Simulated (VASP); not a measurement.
# GaN (P1) in VASP: single point with PBEsol

Aim: the single point of GaN with PBEsol.

Everything below comes from runs of VASP 6.6.1. Logs are shortened: lines on timing, memory, paths and dates and some standing lists are left out, and cuts for length are marked.

**1. The cell of the first run**

The typed cell holds 2 atoms: a = 3.187 Å, b = 3.187 Å, c = 3.187 Å, α = 60.00°, β = 60.00°, γ = 60.00°.

**2. Single point, PBEsol (one atom moved)**

Contents of INCAR:

```
SYSTEM = GaN
PREC = Accurate
ENCUT = 520
EDIFF = 1E-6
ISMEAR = 0
SIGMA = 0.02
LREAL = .FALSE.
LASPH = .TRUE.
NELM = 100
ALGO = Normal
ISIF = 2
LWAVE = .FALSE.
LCHARG = .TRUE.
GGA = PS
LELF = .TRUE.
LVHAR = .TRUE.
NBANDS = 16
```

Contents of KPOINTS:

```
Automatic mesh
0
G
  10 10 10
  0 0 0
```

Contents of POSCAR:

```
GaN
1.0
    0.0000000000      2.2535006075      2.2535006075
    2.2535006075      0.0000000000      2.2535006075
    2.2535006075      2.2535006075      0.0000000000
Ga N
1 1
Direct
   -0.0414355335      0.0572198648     -0.1141357580
    0.7500000000      0.7500000000      0.7500000000
```

Potentials or basis: VASP PAW PBE potentials, release 64 (Ga_d, N).

Command:

```
> cat potpaw_PBE.64/Ga_d/POTCAR potpaw_PBE.64/N/POTCAR > POTCAR
> mpirun -np 1 vasp_std > vasp.out
```

OUTCAR:

```text
SYSTEM = GaN
   PREC = Accurate
   ENCUT = 520
   EDIFF = 1E-6
   ISMEAR = 0
   LREAL = .FALSE.
   LASPH = .TRUE.
   NELM = 100
   ISIF = 2
   GGA = PS

 ion  position               nearest neighbor table
   1  0.959  0.057  0.886-   2 1.72   2 1.84   2 2.09   2 2.26
   2  0.750  0.750  0.750-   1 1.72   1 1.84   1 2.09   1 2.26

  LATTYP: Found a face centered cubic cell.
 ALAT       =     4.5070012150

  Lattice vectors:

 A1 = (   0.0000000000,   2.2535006075,   2.2535006075)
 A2 = (   2.2535006075,   0.0000000000,   2.2535006075)
 A3 = (   2.2535006075,   2.2535006075,   0.0000000000)

Analysis of symmetry for initial positions (statically):
=====================================================================
 Subroutine PRICEL returns:
 Original cell was already a primitive cell.

 Routine SETGRP: Setting up the symmetry group for a
 face centered cubic supercell.

 Subroutine GETGRP returns: Found  1 space group operations
 (whereof  1 operations were pure point group operations)
 out of a pool of 48 trial point group operations.

The static configuration has the point symmetry C_1 .

Analysis of symmetry for dynamics (positions and initial velocities):
=====================================================================
 Subroutine PRICEL returns:
 Original cell was already a primitive cell.

 Routine SETGRP: Setting up the symmetry group for a
 face centered cubic supercell.

 Subroutine GETGRP returns: Found  1 space group operations
 (whereof  1 operations were pure point group operations)
 out of a pool of 48 trial point group operations.

The dynamic configuration has the point symmetry C_1 .

 Subroutine INISYM returns: Found  1 space group operations
 (whereof  1 operations are pure point group operations),
 and found     1 'primitive' translations

----------------------------------------------------------------------------------------

                                     Primitive cell

  volume of cell :      22.8877

  direct lattice vectors                    reciprocal lattice vectors
     0.000000000  2.253500607  2.253500607    -0.221877020  0.221877020  0.221877020
     2.253500607  0.000000000  2.253500607     0.221877020 -0.221877020  0.221877020
     2.253500607  2.253500607  0.000000000     0.221877020  0.221877020 -0.221877020

  length of vectors
     3.186931122  3.186931122  3.186931122     0.384302272  0.384302272  0.384302272

  position of ions in fractional coordinates (direct lattice)
     0.958564467  0.057219865  0.885864242
     0.750000000  0.750000000  0.750000000

  ion indices of the primitive-cell ions
   primitive index   ion index
                 1           1
                 2           2

----------------------------------------------------------------------------------------

 KPOINTS: Automatic mesh

Automatic generation of k-mesh.
 Grid dimensions read from file:
 generate k-points for:   10   10   10

 Generating k-lattice:

  Cartesian coordinates                     Fractional coordinates (reciprocal lattice)
    -0.022187702  0.022187702  0.022187702     0.100000000  0.000000000  0.000000000
     0.022187702 -0.022187702  0.022187702     0.000000000  0.100000000  0.000000000
     0.022187702  0.022187702 -0.022187702     0.000000000  0.000000000  0.100000000

  Length of vectors
     0.038430227  0.038430227  0.038430227

  Shift w.r.t. Gamma in fractional coordinates (k-lattice)
     0.000000000  0.000000000  0.000000000

 Subroutine IBZKPT returns following result:
 ===========================================

 Found    504 irreducible k-points:

 Following reciprocal coordinates:
            Coordinates               Weight
  0.000000  0.000000  0.000000      1.000000
  0.100000  0.000000  0.000000      2.000000
  0.000000  0.100000  0.000000      2.000000
  0.000000  0.000000  0.100000      2.000000
  0.100000  0.100000  0.100000      2.000000
  0.200000  0.000000  0.000000      2.000000
[... 16 lines left out ...]
  0.000000  0.100000  0.100000      2.000000
  0.100000  0.000000  0.100000      2.000000
 [... further k-points ...]
   k-points           NKPTS =    504   k-points in BZ     NKDIM =    504   number of bands    NBANDS=     16
   number of dos      NEDOS =    301   number of ions     NIONS =      2
   total plane-waves  NPLWV =  13824
   dimension x,y,z NGX =    24 NGY =   24 NGZ =   24
   dimension x,y,z NGXF=    48 NGYF=   48 NGZF=   48
   ions per type =               1   1
   NGX,Y,Z   is equivalent  to a cutoff of  12.52, 12.52, 12.52 a.u.
   NGXF,Y,Z  is equivalent  to a cutoff of  25.04, 25.04, 25.04 a.u.
 SYSTEM =  GaN
   PREC   = accura    normal or accurate (medium, high low for compatibility)
   ISTART =      0    job   : 0-new  1-cont  2-samecut
   ICHARG =      2    charge: 1-file 2-atom 10-const
   ISPIN  =      1    spin polarized calculation?
   LNONCOLLINEAR =      F non collinear calculations
   LSORBIT =      F    spin-orbit coupling
   LASPH  =      T    aspherical Exc in radial PAW
   ENCUT  =  520.0 eV  38.22 Ry    6.18 a.u.   5.93  5.93  5.93*2*pi/ulx,y,z
   NELM   =    100;   NELMIN=  2; NELMDL= -5     # of ELM steps
   EDIFF  = 0.1E-05   stopping-criterion for ELM
   LREAL  =      F    real-space projection
   EDIFFG = 0.1E-04   stopping-criterion for IOM
   NSW    =      0    number of steps for IOM
   IBRION =     -1    ionic relax: 0-MD 1-quasi-New 2-CG
   NFREE  =      0    steps in history (QN), initial steepest desc. (CG)
   ISIF   =      2    stress and relaxation
   ISYM   =      2    0-nonsym 1-usesym 2-fastsym
   POTIM  = 0.5000    time-step for ionic-motion
   TEBEG  =    0.0;   TEEND  =   0.0 temperature during run
   PSTRESS=    0.0 pullay stress
   NELECT =      18.0000    total number of electrons
   NUPDOWN=      -1.0000    fix difference up-down
   EMIN   =  10.00;   EMAX   =-10.00  energy-range for DOS
   EFERMI =   0.00;   METHOD = LEGACY
   ISMEAR =     0;   SIGMA  =   0.02  broadening in eV -4-tet -1-fermi 0-gaus
   EFERMI_NEDOS =   21; number of points for ismear=-14 and -15
   IALGO  =     38    algorithm
   IMIX   =      4    mixing-type and parameters
     AMIX     =   0.40;   BMIX     =  1.00
     AMIX_MAG =   1.60;   BMIX_MAG =  1.00
  volume/ion in A,a.u.               =      11.44        77.23
  Fermi-wavevector in a.u.,A,eV,Ry     =   1.511117  2.855596 31.068543  2.283473
  Thomas-Fermi vector in A             =   2.621216
   LORBIT       =      0    0 simple, 1 ext, 2 COOP (PROOUT), +10 PAW based schemes
   GGA     = PS    functional components
   LHFCALC =     F    Hartree Fock is set to
   AEXX    =    0.0000 exact exchange contribution
   IVDW    =     0    specifies the selected vdW correction
   LEPSILON=     F    determine dielectric tensor
   LRPA    =     F    only Hartree local field effects (RPA)
 non-spin polarized calculation
 Gauss-broadening in eV      SIGMA  =   0.02
  energy-cutoff  :      520.00
  volume of cell :       22.89
 maximum number of plane-waves:       636
   NGX = 11   NGY = 11   NGZ = 11

 number of electron      18.0000003 magnetization

 Free energy of the ion-electron system (eV)
  ---------------------------------------------------
  ext. energy  EPLUGINS =         0.00000000
  ---------------------------------------------------
  free energy    TOTEN  =       -12.36838742 eV

  energy without entropy =      -12.36838742  energy(sigma->0) =      -12.36838742

 E-fermi :   5.5945     XC(G=0): -11.8938

 val. band max:        5.4614091573   @ k =   0.0000   0.0000   0.0000
 cond. band min:       6.8869341978   @ k =   0.0000   0.0000   0.0000
 fundamental gap:      1.4255250404
 Fermi energy:         5.5945007588

 k-point     1 :       0.0000    0.0000    0.0000
  band No.  band energies     occupation
      1     -11.2221      2.00000
      2      -8.5678      2.00000
      3      -8.3962      2.00000
      4      -8.1936      2.00000
      5      -8.1598      2.00000
      6      -8.1387      2.00000
[... 8 lines left out ...]
     15      22.8683      0.00000
     16      24.0405      0.00000

 k-point     2 :       0.1000    0.0000    0.0000
  band No.  band energies     occupation
      1     -11.1302      2.00000
      2      -8.5522      2.00000
      3      -8.3941      2.00000
      4      -8.1896      2.00000
      5      -8.1410      2.00000
      6      -8.1026      2.00000
[... 8 lines left out ...]
     15      22.6836      0.00000
     16      22.7811      0.00000

 k-point     3 :       0.0000    0.1000    0.0000
  band No.  band energies     occupation
      1     -11.1014      2.00000
      2      -8.5714      2.00000
      3      -8.3826      2.00000
      4      -8.1963      2.00000
      5      -8.1429      2.00000
      6      -8.1051      2.00000
[... 8 lines left out ...]
     15      22.2700      0.00000
     16      22.7111      0.00000

 k-point     4 :       0.0000    0.0000    0.1000
  band No.  band energies     occupation
      1     -11.1381      2.00000
      2      -8.5585      2.00000
      3      -8.3981      2.00000
      4      -8.1894      2.00000
      5      -8.1391      2.00000
      6      -8.0955      2.00000
[... 8 lines left out ...]
     15      22.7224      0.00000
     16      22.9295      0.00000
[... 324 lines left out ...]
 k-point    22 :       0.1000    0.1000    0.0000
  band No.  band energies     occupation
      1     -11.0707      2.00000
      2      -8.5688      2.00000
      3      -8.3872      2.00000
      4      -8.1874      2.00000
      5      -8.1547      2.00000
      6      -8.0776      2.00000
[... 8 lines left out ...]
     15      23.3948      0.00000
     16      24.3488      0.00000

 k-point    23 :       0.0000    0.1000    0.1000
  band No.  band energies     occupation
      1     -11.0736      2.00000
      2      -8.5673      2.00000
      3      -8.3875      2.00000
      4      -8.1877      2.00000
      5      -8.1534      2.00000
      6      -8.0779      2.00000
[... 8 lines left out ...]
     15      23.3815      0.00000
     16      24.2631      0.00000

 k-point    24 :       0.1000    0.0000    0.1000
  band No.  band energies     occupation
      1     -11.1012      2.00000
      2      -8.5448      2.00000
      3      -8.3738      2.00000
      4      -8.2116      2.00000
      5      -8.1315      2.00000
      6      -8.0877      2.00000
[... 8 lines left out ...]
     15      23.4215      0.00000
     16      23.8445      0.00000

 [... further k-points ...]

------------------------ aborting loop because EDIFF is reached ----------------------------------------

  FORCE on cell =-STRESS in cart. coord.  units (eV):
  Direction    XX          YY          ZZ          XY          YZ          ZX
  --------------------------------------------------------------------------------------
  -------------------------------------------------------------------------------------
  Total        1.9738440      0.1135669      2.4977853      1.0892272      1.0578187      2.9682946
  in kB      138.1721079      7.9498596    174.8487960     76.2475750     74.0489274    207.7851730
  external PRESSURE =     106.9902545 kB  Pullay stress =       0.0000000 kB

 VOLUME and BASIS-vectors are now :
 -----------------------------------------------------------------------------
  energy-cutoff  :      520.00
  volume of cell :       22.89
      direct lattice vectors                 reciprocal lattice vectors
     0.000000000  2.253500607  2.253500607    -0.221877020  0.221877020  0.221877020
     2.253500607  0.000000000  2.253500607     0.221877020 -0.221877020  0.221877020
     2.253500607  2.253500607  0.000000000     0.221877020  0.221877020 -0.221877020

 POSITION                                       TOTAL-FORCE (eV/Angst)
 -----------------------------------------------------------------------------------
      2.12524      4.15642      2.28907         1.661335      3.602578      1.838097
      3.38025      3.38025      3.38025        -1.661335     -3.602578     -1.838097
 -----------------------------------------------------------------------------------
    total drift:                                0.000071     -0.000058      0.000022

  FREE ENERGIE OF THE ION-ELECTRON SYSTEM (eV)
  ---------------------------------------------------
  free  energy   TOTEN  =       -12.3683874235 eV

  energy  without entropy=      -12.3683874235  energy(sigma->0) =      -12.36838742
```

Run time: 3.3 min. Hardware: 1 thread of Intel Xeon 8259CL, shared host; peak memory 0.29 GiB.

What came out:

| Property | Result |
| --- | --- |
| Free energy | -12.3684 eV |
| Pressure | 10.7 GPa |
| Largest force | 4.372 eV/Å |
| Band gap on the k mesh | 1.43 eV, direct |

Forces in eV/Å, atoms in the order of the input:
```
Ga   1.661  3.603  1.838
N   -1.661 -3.603 -1.838
```

Caveat: the cell differs from its parent crystal (one atom moved); the PAW data sets were made with another functional, which shifts forces and pressure a little.
